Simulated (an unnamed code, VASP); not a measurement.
## ZrO2 in two plane-wave programs

Wanted: the spread between two codes on one cell, functional and k mesh. The cell is a member of a volume series, scaled by 0.98 from a relaxed one, so a pressure remains.

Program: the unnamed code. Level of theory: plane waves, with VASP 6.6.1 beside it; zone-centre phonons at LDA. Results are calculated unless marked as measured.

## (1) The starting structure

It takes space group Fm-3m (No. 225, cubic). Conventional cell: a = 4.997 Å, b = 4.997 Å, c = 4.997 Å, α = 90.00°, β = 90.00°, γ = 90.00°. Nearest to Zr lie 8 O at 2.16 Å. O has 4 Zr at 2.16 Å nearest. Farther neighbours and most contacts between anions are not listed.

As a file:

```
Zr O
1.0
     0.00000    2.49858    2.49858
     2.49858    0.00000    2.49858
     2.49858    2.49858    0.00000
Zr O
1 2
Direct
  0.00000 0.00000 0.00000
  0.25000 0.25000 0.25000
  0.75000 0.75000 0.75000
```

## (2) VASP: zone-centre phonons, LDA

Second derivatives magnify differences that forces hide, and they need a tight electronic threshold.

Lines of VASP's logs that name or quote its potential files are left out.

Input file INCAR:

```
SYSTEM = ZrO2
PREC = Accurate
ENCUT = 560
EDIFF = 1E-08
NELM = 100
ISMEAR = 0
SIGMA = 0.03
LREAL = .FALSE.
ALGO = Normal
GGA = CA
NBANDS = 18
LASPH = .TRUE.
LORBIT = 11
LWAVE = .FALSE.
LCHARG = .FALSE.
KPAR = 4
IBRION = 8
LEPSILON = .TRUE.
LPEAD = .TRUE.
ISIF = 2
```

Input file POSCAR:

```
ZrO2
1.0
    0.0000000000      2.4985815601      2.4985815601
    2.4985815601      0.0000000000      2.4985815601
    2.4985815601      2.4985815601      0.0000000000
Zr O
1 2
Direct
    0.0000000000      0.0000000000      0.0000000000
    0.2500000000      0.2500000000      0.2500000000
    0.7500000000      0.7500000000      0.7500000000
```

Input file KPOINTS:

```
Automatic mesh
0
Gamma
14 14 14
0 0 0
```

Potentials, in the order of the species: Zr_sv and O (LDA family, release 64).

Started as:

```
mpirun -np 4 vasp_std
```

Numbers of over 12 decimals in the logs are rounded to 6 here.

Log:

```text
[banner, memory and clock lines left out]
running    4 mpi-ranks, on    1 nodes
 distrk:  each k-point on    1 cores,    4 groups
 distr:  one band on    1 cores,    1 groups

 POSCAR found type information on POSCAR ZrO
 POSCAR found :  2 types and       3 ions
 LDA part: xc-table for (Slater(with rela. corr.)+CA(PZ))
 , standard interpolation
 POSCAR, INCAR and KPOINTS ok, starting setup
 FFT: planning ... GRIDC
 FFT: planning ... GRID_SOFT
 FFT: planning ... GRID
 WAVECAR not read
 entering main loop
       N       E                     dE             d eps       ncg     rms          rms(c)
DAV:   1     0.192710064476E+03    0.19271E+03   -0.15233E+04  3744   0.146E+03
DAV:   2    -0.280112300125E+02   -0.22072E+03   -0.21547E+03  4630   0.372E+02
DAV:   3    -0.371095116072E+02   -0.90983E+01   -0.90603E+01  4940   0.735E+01
DAV:   4    -0.374438103758E+02   -0.33430E+00   -0.33406E+00  5096   0.109E+01
DAV:   5    -0.374495759452E+02   -0.57656E-02   -0.57653E-02  4768   0.144E+00    0.275E+01
DAV:   6    -0.314967954021E+02    0.59528E+01   -0.24284E+01  3892   0.414E+01    0.102E+01
DAV:   7    -0.314174247633E+02    0.79371E-01   -0.13003E+00  5054   0.830E+00    0.793E+00
DAV:   8    -0.313612669853E+02    0.56158E-01   -0.23114E-01  3870   0.448E+00    0.116E+00
DAV:   9    -0.313562392492E+02    0.50277E-02   -0.33197E-02  4234   0.133E+00    0.480E-01
DAV:  10    -0.313562535006E+02   -0.14251E-04   -0.43933E-03  3894   0.674E-01    0.249E-01
DAV:  11    -0.313561812351E+02    0.72265E-04   -0.96207E-04  3792   0.306E-01    0.872E-02
DAV:  12    -0.313561494897E+02    0.31745E-04   -0.11526E-04  4026   0.960E-02    0.652E-03
DAV:  13    -0.313561495888E+02   -0.99170E-07   -0.37581E-06  4406   0.178E-02    0.518E-03
DAV:  14    -0.313561495002E+02    0.88647E-07   -0.35817E-07  4832   0.466E-03    0.431E-03
DAV:  15    -0.313561494816E+02    0.18565E-07   -0.58653E-08  4090   0.241E-03    0.419E-04
DAV:  16    -0.313561494814E+02    0.23601E-09   -0.30079E-09  1888   0.465E-04
   1 F= -.31356149E+02 E0= -.31356149E+02  d E =-.516115E-21
 Linear response reoptimize wavefunctions to high precision
DAV:   1    -0.313561494815E+02   -0.60481E-10   -0.20310E-09  3014   0.315E-04
DAV:   2    -0.313561494814E+02    0.10914E-10   -0.99118E-11  1884   0.690E-05
 Linear response to external field (no local field effect), progress :
  Direction:   1
       N       E                     dE             d eps       ncg     rms          rms(c)
RMM:   1    -0.420770623474E+00   -0.42077E+00   -0.17266E+00  4843   0.392E+00
RMM:   2    -0.438947625530E+00   -0.18177E-01   -0.37403E-02  4902   0.879E-01
RMM:   3    -0.442374893751E+00   -0.34273E-02   -0.17864E-02  5520   0.348E-01
RMM:   4    -0.442846641575E+00   -0.47175E-03   -0.30164E-03  5637   0.138E-01
RMM:   5    -0.442933883682E+00   -0.87242E-04   -0.60444E-04  5492   0.558E-02
RMM:   6    -0.442951261648E+00   -0.17378E-04   -0.17458E-04  5321   0.252E-02
RMM:   7    -0.442954979256E+00   -0.37176E-05   -0.25711E-04  5202   0.117E-02
RMM:   8    -0.442956402833E+00   -0.14236E-05   -0.21374E-04  5200   0.596E-03
RMM:   9    -0.442956881215E+00   -0.47838E-06   -0.12774E-04  5185   0.317E-03
RMM:  10    -0.442957097995E+00   -0.21678E-06   -0.84822E-05  5015   0.178E-03
RMM:  11    -0.442957179611E+00   -0.81616E-07   -0.52953E-05  4525   0.101E-03
RMM:  12    -0.442957214844E+00   -0.35233E-07   -0.34919E-05  3777   0.612E-04
RMM:  13    -0.442957229168E+00   -0.14324E-07   -0.22368E-05  3281   0.378E-04
RMM:  14    -0.442957234840E+00   -0.56722E-08   -0.14763E-05  2721   0.249E-04
[...]
RMM:  18    -0.442957237315E+00    0.25643E-09   -0.26930E-06  1105   0.775E-05
RMM:  19    -0.442957237192E+00    0.12291E-09   -0.17380E-06   903   0.658E-05
RMM:  20    -0.442957236961E+00    0.23109E-09   -0.11555E-06   797   0.587E-05
RMM:  21    -0.442957236766E+00    0.19448E-09   -0.74235E-07   711   0.538E-05
RMM:  22    -0.442957236633E+00    0.13351E-09   -0.49633E-07   614   0.508E-05
RMM:  23    -0.442957236553E+00    0.79499E-10   -0.30958E-07   576   0.489E-05
RMM:  24    -0.442957236481E+00    0.72340E-10   -0.20822E-07   515   0.475E-05
RMM:  25    -0.442957236436E+00    0.44981E-10   -0.12975E-07   449   0.465E-05
 change of polarisation eV/A/(eV/A) component  1 :     0.886     0.002    -0.025
 dielectric tensor                  component  1 :     6.139     0.009    -0.144
 Linear response to external field (no local field effect), progress :
  Direction:   2
       N       E                     dE             d eps       ncg     rms          rms(c)
RMM:   1    -0.373194990233E+00   -0.37319E+00   -0.14838E+00  4809   0.382E+00
RMM:   2    -0.387635322288E+00   -0.14440E-01   -0.29482E-02  4850   0.838E-01
[...]
RMM:   3    -0.420380987849E+00    0.75871E-02   -0.17566E-02 14192   0.787E-01    0.516E-01
RMM:   4    -0.427143652974E+00   -0.67627E-02   -0.92973E-03 16975   0.736E-01    0.117E-01
RMM:   5    -0.430153476850E+00   -0.30098E-02   -0.26404E-03 18335   0.246E-01    0.273E-02
RMM:   6    -0.430641808112E+00   -0.48833E-03   -0.64249E-04 20278   0.999E-02    0.164E-02
RMM:   7    -0.430836604683E+00   -0.19480E-03   -0.27403E-04 20057   0.440E-02    0.531E-03
RMM:   8    -0.430804183625E+00    0.32421E-04   -0.17385E-04 20594   0.196E-02    0.391E-03
[...]
RMM:  11    -0.430834148295E+00   -0.24788E-05   -0.26674E-05 21331   0.234E-03    0.269E-04
RMM:  12    -0.430835274022E+00   -0.11257E-05   -0.17306E-05 21389   0.126E-03    0.733E-05
RMM:  13    -0.430835847776E+00   -0.57375E-06   -0.10779E-05 20892   0.671E-04    0.262E-05
RMM:  14    -0.430836090374E+00   -0.24260E-06   -0.68629E-06 18348   0.366E-04    0.484E-06
 change of polarisation eV/A/(eV/A) component  2 :     0.004     0.827    -0.002
 dielectric tensor                  component  2 :     0.023     5.800    -0.009
 Linear response to external field, progress :
  Direction:   3
       N       E                     dE             d eps       ncg     rms          rms(c)
RMM:   1    -0.413409259725E+00   -0.41341E+00   -0.17002E+00 11066   0.389E+00
RMM:   2    -0.427958119509E+00   -0.14549E-01   -0.32583E-02 11143   0.846E-01    0.938E-01
RMM:   3    -0.420370759495E+00    0.75874E-02   -0.17585E-02 14205   0.787E-01    0.516E-01
RMM:   4    -0.427132367581E+00   -0.67616E-02   -0.93058E-03 17000   0.736E-01    0.117E-01
RMM:   5    -0.430145958491E+00   -0.30136E-02   -0.26542E-03 18317   0.246E-01    0.273E-02
RMM:   6    -0.430633958826E+00   -0.48800E-03   -0.65524E-04 20278   0.100E-01    0.164E-02
RMM:   7    -0.430829274308E+00   -0.19532E-03   -0.22071E-04 20065   0.441E-02    0.530E-03
RMM:   8    -0.430796347765E+00    0.32927E-04   -0.14558E-04 20604   0.197E-02    0.391E-03
RMM:   9    -0.430819352951E+00   -0.23005E-04   -0.86056E-05 21203   0.988E-03    0.161E-03
RMM:  10    -0.430833739676E+00   -0.14387E-04   -0.54178E-05 21769   0.485E-03    0.423E-04
RMM:  11    -0.430835916683E+00   -0.21770E-05   -0.32368E-05 21348   0.233E-03    0.266E-04
RMM:  12    -0.430836950860E+00   -0.10342E-05   -0.21166E-05 21382   0.126E-03    0.777E-05
RMM:  13    -0.430837533463E+00   -0.58260E-06   -0.13349E-05 20850   0.675E-04    0.300E-05
RMM:  14    -0.430837855166E+00   -0.32170E-06   -0.86113E-06 18558   0.375E-04    0.919E-06
 change of polarisation eV/A/(eV/A) component  3 :     0.000     0.005     0.827
 dielectric tensor                  component  3 :     0.000     0.028     5.800
 Linear response DOF=           2
 Linear response progress:
  Degree of freedom:   1/  2
       N       E                     dE             d eps       ncg     rms          rms(c)
RMM:   1    -0.708859072298E+00   -0.70886E+00    0.18598E+00 10953   0.122E+01
RMM:   2    -0.663893392301E+00    0.44966E-01   -0.98848E-02 13571   0.221E+00    0.208E-01
RMM:   3    -0.665916664277E+00   -0.20233E-02   -0.30831E-02 16090   0.645E-01    0.784E-02
RMM:   4    -0.667603514728E+00   -0.16869E-02   -0.91063E-03 20563   0.276E-01    0.441E-02
RMM:   5    -0.667923581451E+00   -0.32007E-03   -0.67235E-04 20451   0.977E-02    0.124E-02
RMM:   6    -0.667905970470E+00    0.17611E-04   -0.12876E-04 21241   0.419E-02    0.320E-03
RMM:   7    -0.667888286323E+00    0.17684E-04   -0.33158E-05 21490   0.190E-02    0.151E-03
RMM:   8    -0.667886998870E+00    0.12875E-05   -0.13941E-05 21666   0.914E-03    0.137E-03
RMM:   9    -0.667886581849E+00    0.41702E-06   -0.91898E-06 20892   0.518E-03    0.252E-04
RMM:  10    -0.667886275545E+00    0.30630E-06   -0.66851E-06 22255   0.283E-03    0.164E-04
RMM:  11    -0.667886242105E+00    0.33440E-07   -0.45089E-06 22859   0.169E-03    0.163E-04
RMM:  12    -0.667886754322E+00   -0.51222E-06   -0.38248E-06 22468   0.104E-03    0.147E-04
RMM:  13    -0.667884935589E+00    0.18187E-05   -0.30045E-06 21216   0.736E-04    0.206E-04
RMM:  14    -0.667888472089E+00   -0.35365E-05   -0.21913E-06 19599   0.640E-04    0.926E-05
[...]
RMM:  20    -0.667890607049E+00    0.27523E-07   -0.49110E-07 21282   0.824E-05    0.216E-06
RMM:  21    -0.667890547969E+00    0.59080E-07   -0.33248E-07 21136   0.640E-05    0.344E-06
RMM:  22    -0.667890617663E+00   -0.69694E-07   -0.29651E-07 20032   0.490E-05    0.299E-06
RMM:  23    -0.667890645575E+00   -0.27912E-07   -0.20353E-07 19403   0.378E-05    0.310E-06
RMM:  24    -0.667890801698E+00   -0.15612E-06   -0.18528E-07 18358   0.334E-05    0.193E-06
RMM:  25    -0.667890763892E+00    0.37806E-07   -0.12456E-07 16770   0.238E-05    0.998E-07
RMM:  26    -0.667890767608E+00   -0.37159E-08   -0.11380E-07 12068   0.182E-05    0.160E-06
RMM:  27    -0.667890761520E+00    0.60888E-08   -0.76152E-08 11152   0.145E-05    0.225E-06
 first order change of Fermi-energy   0.26273E-02
 force on displaced ion       1 direction 1 :  -7.255   0.000   0.000
 Born effective charge ion    1 direction 1 :   5.748   0.000   0.000
 Linear response progress:
  Degree of freedom:   2/  2
       N       E                     dE             d eps       ncg     rms          rms(c)
RMM:   1    -0.371639890473E+00   -0.37164E+00    0.16401E-01 35067   0.357E+00
RMM:   2    -0.357946458801E+00    0.13693E-01   -0.10984E-02 28820   0.689E-01    0.224E-01
RMM:   3    -0.359408199082E+00   -0.14617E-02   -0.24398E-03 31135   0.264E-01    0.120E-01
RMM:   4    -0.361291639168E+00   -0.18834E-02   -0.92310E-04 30538   0.181E-01    0.241E-02
RMM:   5    -0.361409751346E+00   -0.11811E-03   -0.34734E-04 36560   0.652E-02    0.681E-03
RMM:   6    -0.361441303376E+00   -0.31552E-04   -0.44835E-05 37810   0.241E-02    0.456E-03
RMM:   7    -0.361423823726E+00    0.17480E-04   -0.93161E-06 36848   0.110E-02    0.129E-03
RMM:   8    -0.361436213987E+00   -0.12390E-04   -0.41779E-06 37829   0.508E-03    0.666E-04
RMM:   9    -0.361441179860E+00   -0.49659E-05   -0.26558E-06 39097   0.250E-03    0.235E-04
RMM:  10    -0.361440554560E+00    0.62530E-06   -0.22266E-06 39889   0.121E-03    0.743E-05
RMM:  11    -0.361440099506E+00    0.45505E-06   -0.90307E-07 40515   0.612E-04    0.473E-05
RMM:  12    -0.361440308106E+00   -0.20860E-06   -0.88500E-07 39582   0.305E-04    0.217E-05
RMM:  13    -0.361440377476E+00   -0.69369E-07   -0.15277E-07 40986   0.162E-04    0.108E-05
RMM:  14    -0.361440382111E+00   -0.46347E-08   -0.23379E-07 40131   0.867E-05    0.713E-06
RMM:  15    -0.361440399388E+00   -0.17278E-07   -0.60341E-08 39507   0.474E-05    0.357E-06
RMM:  16    -0.361440419316E+00   -0.19927E-07   -0.75190E-08 38436   0.275E-05    0.110E-06
RMM:  17    -0.361440419775E+00   -0.45976E-09   -0.15215E-08 38445   0.154E-05    0.792E-07
 first order change of Fermi-energy  -0.14281E-02
 force on displaced ion       2 direction 1 : -12.364  -0.000  -0.000
 Born effective charge ion    2 direction 1 :  -2.874   0.000   0.000
 Born effective charges drift removed
 Linear response finished
```

[end of part 1 of 2]

[Lines on the potential files, build, host, timing and source positions are cut from VASP's logs without a mark.]

[Logs are printed without paths, hosts, clocks, repeated set-up lines and the standing remarks that a program may print on its own settings, such as how far it seeks lower states.]

[Hosts, paths, dates, database ids (printed as entryN), source tags and the programs' standing remarks are cut or masked in the printed files.]
